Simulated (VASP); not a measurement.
# Ir3Rh (Pm-3m) in VASP: single point with PBEsol

Aim: the single point of Ir3Rh with PBEsol.

Everything below comes from runs of VASP 6.6.1. Logs are shortened: lines on timing, memory, paths and dates and some standing lists are left out, and cuts for length are marked.

### Step 1. The cell of the first run

It takes space group Pm-3m (No. 221, cubic). The conventional cell has a = 3.840 Å, b = 3.840 Å, c = 3.840 Å, α = 90.00°, β = 90.00°, γ = 90.00°. Within 3.6 Å of Ir (site symmetry 4/mmm) lie 8 Ir at 2.72 Å and 4 Rh at 2.72 Å. Within 3.6 Å of Rh (site symmetry m-3m) lie 12 Ir at 2.72 Å.

### Step 2. Single point, PBEsol

File INCAR:

```
SYSTEM = Ir3Rh
ALGO     = Fast           ! electronic algorithm
EDIFF    = 1E-6           ! SCF threshold, eV
ENCUT    = 520            ! plane-wave cutoff, eV
GGA      = PS             ! functional
ISIF     = 2              ! what is computed and relaxed
ISMEAR   = 0              ! smearing method
LASPH    = .True.         ! aspherical terms in the spheres
LCHARG   = .False.        ! write CHGCAR
LREAL    = .False.        ! projectors in reciprocal space
LWAVE    = .False.        ! write WAVECAR
NBANDS   = 29             ! bands
NELM     = 60             ! most SCF steps
PREC     = Accurate       ! precision mode
SIGMA    = 0.05           ! smearing width, eV
```

File KPOINTS:

```
k-points
0
Gamma
  10 10 10
  0 0 0
```

File POSCAR:

```
Ir3Rh
1.0
    3.8403358500      0.0000000000      0.0000000000
    0.0000000000      3.8403358500      0.0000000000
    0.0000000000      0.0000000000      3.8403358500
Ir Rh
3 1
Direct
    0.5000000000      0.0000000000      0.5000000000
    0.0000000000      0.5000000000      0.5000000000
    0.5000000000      0.5000000000      0.0000000000
    0.0000000000      0.0000000000      0.0000000000
```

Potentials or basis: VASP PAW PBE potentials, release 64 (Ir, Rh_pv).

Launch:

```
> cat potpaw_PBE.64/Ir/POTCAR potpaw_PBE.64/Rh_pv/POTCAR > POTCAR
> mpirun -np 1 vasp_std > vasp.out
```

OUTCAR:

```text
SYSTEM = Ir3Rh
   EDIFF = 1E-6
   ENCUT = 520
   GGA = PS
   ISIF = 2
   ISMEAR = 0
   LASPH = .True.
   LREAL = .False.
   NELM = 60
   PREC = Accurate

 ion  position               nearest neighbor table
   1  0.500  0.000  0.500-   2 2.72   3 2.72   4 2.72   3 2.72   4 2.72   2 2.72   3 2.72   3 2.72
                             2 2.72   4 2.72   4 2.72   2 2.72
   2  0.000  0.500  0.500-   1 2.72   3 2.72   4 2.72   3 2.72   4 2.72   1 2.72   4 2.72   4 2.72
                             1 2.72   3 2.72   3 2.72   1 2.72
   3  0.500  0.500  0.000-   1 2.72   2 2.72   4 2.72   1 2.72   2 2.72   1 2.72   4 2.72   1 2.72
                             2 2.72   4 2.72   2 2.72   4 2.72
   4  0.000  0.000  0.000-   1 2.72   2 2.72   3 2.72   1 2.72   2 2.72   2 2.72   3 2.72   2 2.72
                             1 2.72   3 2.72   1 2.72   3 2.72

  LATTYP: Found a simple cubic cell.
 ALAT       =     3.8403358500

  Lattice vectors:

 A1 = (   3.8403358500,   0.0000000000,   0.0000000000)
 A2 = (   0.0000000000,   3.8403358500,   0.0000000000)
 A3 = (   0.0000000000,   0.0000000000,   3.8403358500)

Analysis of symmetry for initial positions (statically):
=====================================================================
 Subroutine PRICEL returns:
 Original cell was already a primitive cell.

 Routine SETGRP: Setting up the symmetry group for a
 simple cubic supercell.

 Subroutine GETGRP returns: Found 48 space group operations
 (whereof 48 operations were pure point group operations)
 out of a pool of 48 trial point group operations.

The static configuration has the point symmetry O_h .

Analysis of symmetry for dynamics (positions and initial velocities):
=====================================================================
 Subroutine PRICEL returns:
 Original cell was already a primitive cell.

 Routine SETGRP: Setting up the symmetry group for a
 simple cubic supercell.

 Subroutine GETGRP returns: Found 48 space group operations
 (whereof 48 operations were pure point group operations)
 out of a pool of 48 trial point group operations.

The dynamic configuration has the point symmetry O_h .

 Subroutine INISYM returns: Found 48 space group operations
 (whereof 48 operations are pure point group operations),
 and found     1 'primitive' translations

----------------------------------------------------------------------------------------

                                     Primitive cell

  volume of cell :      56.6380

  direct lattice vectors                    reciprocal lattice vectors
     3.840335850  0.000000000  0.000000000     0.260393892  0.000000000  0.000000000
     0.000000000  3.840335850  0.000000000     0.000000000  0.260393892  0.000000000
     0.000000000  0.000000000  3.840335850     0.000000000  0.000000000  0.260393892

  length of vectors
     3.840335850  3.840335850  3.840335850     0.260393892  0.260393892  0.260393892

  position of ions in fractional coordinates (direct lattice)
     0.500000000  0.000000000  0.500000000
     0.000000000  0.500000000  0.500000000
     0.500000000  0.500000000  0.000000000
     0.000000000  0.000000000  0.000000000

  ion indices of the primitive-cell ions
   primitive index   ion index
                 1           1
                 2           2
                 3           3
                 4           4

----------------------------------------------------------------------------------------

 KPOINTS: k-points

Automatic generation of k-mesh.
 Grid dimensions read from file:
 generate k-points for:   10   10   10

 Generating k-lattice:

  Cartesian coordinates                     Fractional coordinates (reciprocal lattice)
     0.026039389  0.000000000  0.000000000     0.100000000  0.000000000  0.000000000
     0.000000000  0.026039389  0.000000000     0.000000000  0.100000000  0.000000000
     0.000000000  0.000000000  0.026039389     0.000000000  0.000000000  0.100000000

  Length of vectors
     0.026039389  0.026039389  0.026039389

  Shift w.r.t. Gamma in fractional coordinates (k-lattice)
     0.000000000  0.000000000  0.000000000

 Subroutine IBZKPT returns following result:
 ===========================================

 Found     56 irreducible k-points:

 Following reciprocal coordinates:
            Coordinates               Weight
  0.000000  0.000000  0.000000      1.000000
  0.100000  0.000000  0.000000      6.000000
  0.200000  0.000000  0.000000      6.000000
  0.300000  0.000000  0.000000      6.000000
  0.400000  0.000000  0.000000      6.000000
  0.500000  0.000000  0.000000      3.000000
[... 16 lines left out ...]
  0.200000  0.100000  0.100000     24.000000
  0.300000  0.100000  0.100000     24.000000
 [... further k-points ...]
   k-points           NKPTS =     56   k-points in BZ     NKDIM =     56   number of bands    NBANDS=     29
   number of dos      NEDOS =    301   number of ions     NIONS =      4
   total plane-waves  NPLWV =  27000
   dimension x,y,z NGX =    30 NGY =   30 NGZ =   30
   dimension x,y,z NGXF=    60 NGYF=   60 NGZF=   60
   ions per type =               3   1
   NGX,Y,Z   is equivalent  to a cutoff of  12.99, 12.99, 12.99 a.u.
   NGXF,Y,Z  is equivalent  to a cutoff of  25.97, 25.97, 25.97 a.u.
 SYSTEM =  Ir3Rh
   PREC   = accura    normal or accurate (medium, high low for compatibility)
   ISTART =      0    job   : 0-new  1-cont  2-samecut
   ICHARG =      2    charge: 1-file 2-atom 10-const
   ISPIN  =      1    spin polarized calculation?
   LNONCOLLINEAR =      F non collinear calculations
   LSORBIT =      F    spin-orbit coupling
   LASPH  =      T    aspherical Exc in radial PAW
   ENCUT  =  520.0 eV  38.22 Ry    6.18 a.u.   7.14  7.14  7.14*2*pi/ulx,y,z
   NELM   =     60;   NELMIN=  2; NELMDL= -5     # of ELM steps
   EDIFF  = 0.1E-05   stopping-criterion for ELM
   LREAL  =      F    real-space projection
   EDIFFG = 0.1E-04   stopping-criterion for IOM
   NSW    =      0    number of steps for IOM
[... 5 lines left out ...]
   TEBEG  =    0.0;   TEEND  =   0.0 temperature during run
   PSTRESS=    0.0 pullay stress
   NELECT =      42.0000    total number of electrons
   NUPDOWN=      -1.0000    fix difference up-down
   EMIN   =  10.00;   EMAX   =-10.00  energy-range for DOS
   EFERMI =   0.00;   METHOD = LEGACY
   ISMEAR =     0;   SIGMA  =   0.05  broadening in eV -4-tet -1-fermi 0-gaus
   EFERMI_NEDOS =   21; number of points for ismear=-14 and -15
   IALGO  =     68    algorithm
   IMIX   =      4    mixing-type and parameters
     AMIX     =   0.40;   BMIX     =  1.00
     AMIX_MAG =   1.60;   BMIX_MAG =  1.00
  volume/ion in A,a.u.               =      14.16        95.55
  Fermi-wavevector in a.u.,A,eV,Ry     =   1.481797  2.800190 29.874618  2.195722
  Thomas-Fermi vector in A             =   2.595663
   LORBIT       =      0    0 simple, 1 ext, 2 COOP (PROOUT), +10 PAW based schemes
   GGA     = PS    functional components
   LHFCALC =     F    Hartree Fock is set to
   AEXX    =    0.0000 exact exchange contribution
   IVDW    =     0    specifies the selected vdW correction
   LEPSILON=     F    determine dielectric tensor
   LRPA    =     F    only Hartree local field effects (RPA)
 non-spin polarized calculation
 RMM-DIIS sequential band-by-band and
 Gauss-broadening in eV      SIGMA  =   0.05
  energy-cutoff  :      520.00
  volume of cell :       56.64
 maximum number of plane-waves:      1568
 NGX is ok and might be reduce to    30
   NGX = 15   NGY = 15   NGZ = 15

 number of electron      42.0000011 magnetization

 Free energy of the ion-electron system (eV)
  ---------------------------------------------------
  ext. energy  EPLUGINS =         0.00000000
  ---------------------------------------------------
  free energy    TOTEN  =       -37.63867729 eV

  energy without entropy =      -37.63448032  energy(sigma->0) =      -37.63657880

 E-fermi :  10.4136     XC(G=0): -14.0865

 val. band max:       10.3956837887   @ k =   0.5000   0.0000   0.0000
 cond. band min:      10.4224151406   @ k =   0.2000   0.0000   0.0000
 fundamental gap:      0.0267313519
 Fermi energy:        10.4136351276

 k-point     1 :       0.0000    0.0000    0.0000
  band No.  band energies     occupation
      1     -36.5392      2.00000
      2     -36.5392      2.00000
      3     -36.5392      2.00000
      4       0.0339      2.00000
      5       2.9258      2.00000
      6       3.0787      2.00000
[... 21 lines left out ...]
     28      20.7225      0.00000
     29      20.7225      0.00000

 k-point     2 :       0.1000    0.0000    0.0000
  band No.  band energies     occupation
      1     -36.5403      2.00000
      2     -36.5395      2.00000
      3     -36.5395      2.00000
      4       0.1780      2.00000
      5       3.0220      2.00000
      6       3.1534      2.00000
[... 21 lines left out ...]
     28      20.3733      0.00000
     29      20.8689      0.00000

 k-point     3 :       0.2000    0.0000    0.0000
  band No.  band energies     occupation
      1     -36.5431      2.00000
      2     -36.5401      2.00000
      3     -36.5401      2.00000
      4       0.5983      2.00000
      5       3.2549      2.00000
      6       3.3915      2.00000
[... 21 lines left out ...]
     28      19.7568      0.00000
     29      20.4929      0.00000

 k-point     4 :       0.3000    0.0000    0.0000
  band No.  band energies     occupation
      1     -36.5466      2.00000
      2     -36.5408      2.00000
      3     -36.5408      2.00000
      4       1.2521      2.00000
      5       3.4676      2.00000
      6       3.8005      2.00000
[... 597 lines left out ...]
     28      20.4898      0.00000
     29      20.4902      0.00000

 k-point    23 :       0.2000    0.1000    0.1000
  band No.  band energies     occupation
      1     -36.5438      2.00000
      2     -36.5410      2.00000
      3     -36.5406      2.00000
      4       0.8578      2.00000
      5       3.4497      2.00000
      6       3.5344      2.00000
[... 21 lines left out ...]
     28      19.6137      0.00000
     29      20.1297      0.00000

 k-point    24 :       0.3000    0.1000    0.1000
  band No.  band energies     occupation
      1     -36.5466      2.00000
      2     -36.5419      2.00000
      3     -36.5412      2.00000
      4       1.4830      2.00000
      5       3.6655      2.00000
      6       3.9119      2.00000
[... 21 lines left out ...]
     28      18.9726      0.00000
     29      19.4650      0.00000

 [... further k-points ...]

------------------------ aborting loop because EDIFF is reached ----------------------------------------

  FORCE on cell =-STRESS in cart. coord.  units (eV):
  Direction    XX          YY          ZZ          XY          YZ          ZX
  --------------------------------------------------------------------------------------
  -------------------------------------------------------------------------------------
  Total       -2.0913298     -2.0913298     -2.0913298      0.0000000     -0.0000000      0.0000000
  in kB      -59.1596356    -59.1596356    -59.1596356      0.0000000     -0.0000000      0.0000000
  external PRESSURE =     -59.1596356 kB  Pullay stress =       0.0000000 kB

 VOLUME and BASIS-vectors are now :
 -----------------------------------------------------------------------------
  energy-cutoff  :      520.00
  volume of cell :       56.64
      direct lattice vectors                 reciprocal lattice vectors
     3.840335850  0.000000000  0.000000000     0.260393892  0.000000000  0.000000000
     0.000000000  3.840335850  0.000000000     0.000000000  0.260393892  0.000000000
     0.000000000  0.000000000  3.840335850     0.000000000  0.000000000  0.260393892

 POSITION                                       TOTAL-FORCE (eV/Angst)
 -----------------------------------------------------------------------------------
      1.92017      0.00000      1.92017         0.000000      0.000000      0.000000
      0.00000      1.92017      1.92017         0.000000      0.000000      0.000000
      1.92017      1.92017      0.00000         0.000000      0.000000      0.000000
      0.00000      0.00000      0.00000         0.000000      0.000000      0.000000
 -----------------------------------------------------------------------------------
    total drift:                                0.000000      0.000000     -0.000000

  FREE ENERGIE OF THE ION-ELECTRON SYSTEM (eV)
  ---------------------------------------------------
  free  energy   TOTEN  =       -37.6386772905 eV

  energy  without entropy=      -37.6344803180  energy(sigma->0) =      -37.63657880
```

Run time: 3.2 min. Hardware: 1 thread of Intel Xeon 8259CL, shared host; peak memory 0.22 GiB.

Results:

| Item | Value |
| --- | --- |
| Free energy | -37.6387 eV |
| Pressure | -5.9 GPa |
| Band gap on the k mesh | zero (bands 21 and 22 overlap by 2.27 eV) |

Caveat: the cell stands under tension; the PAW data sets were made with another functional, which shifts forces and pressure a little; spin-orbit coupling is left out, which moves the levels of the heavy elements.

The gap in the log of VASP goes by the Fermi energy; the results here count the filled bands.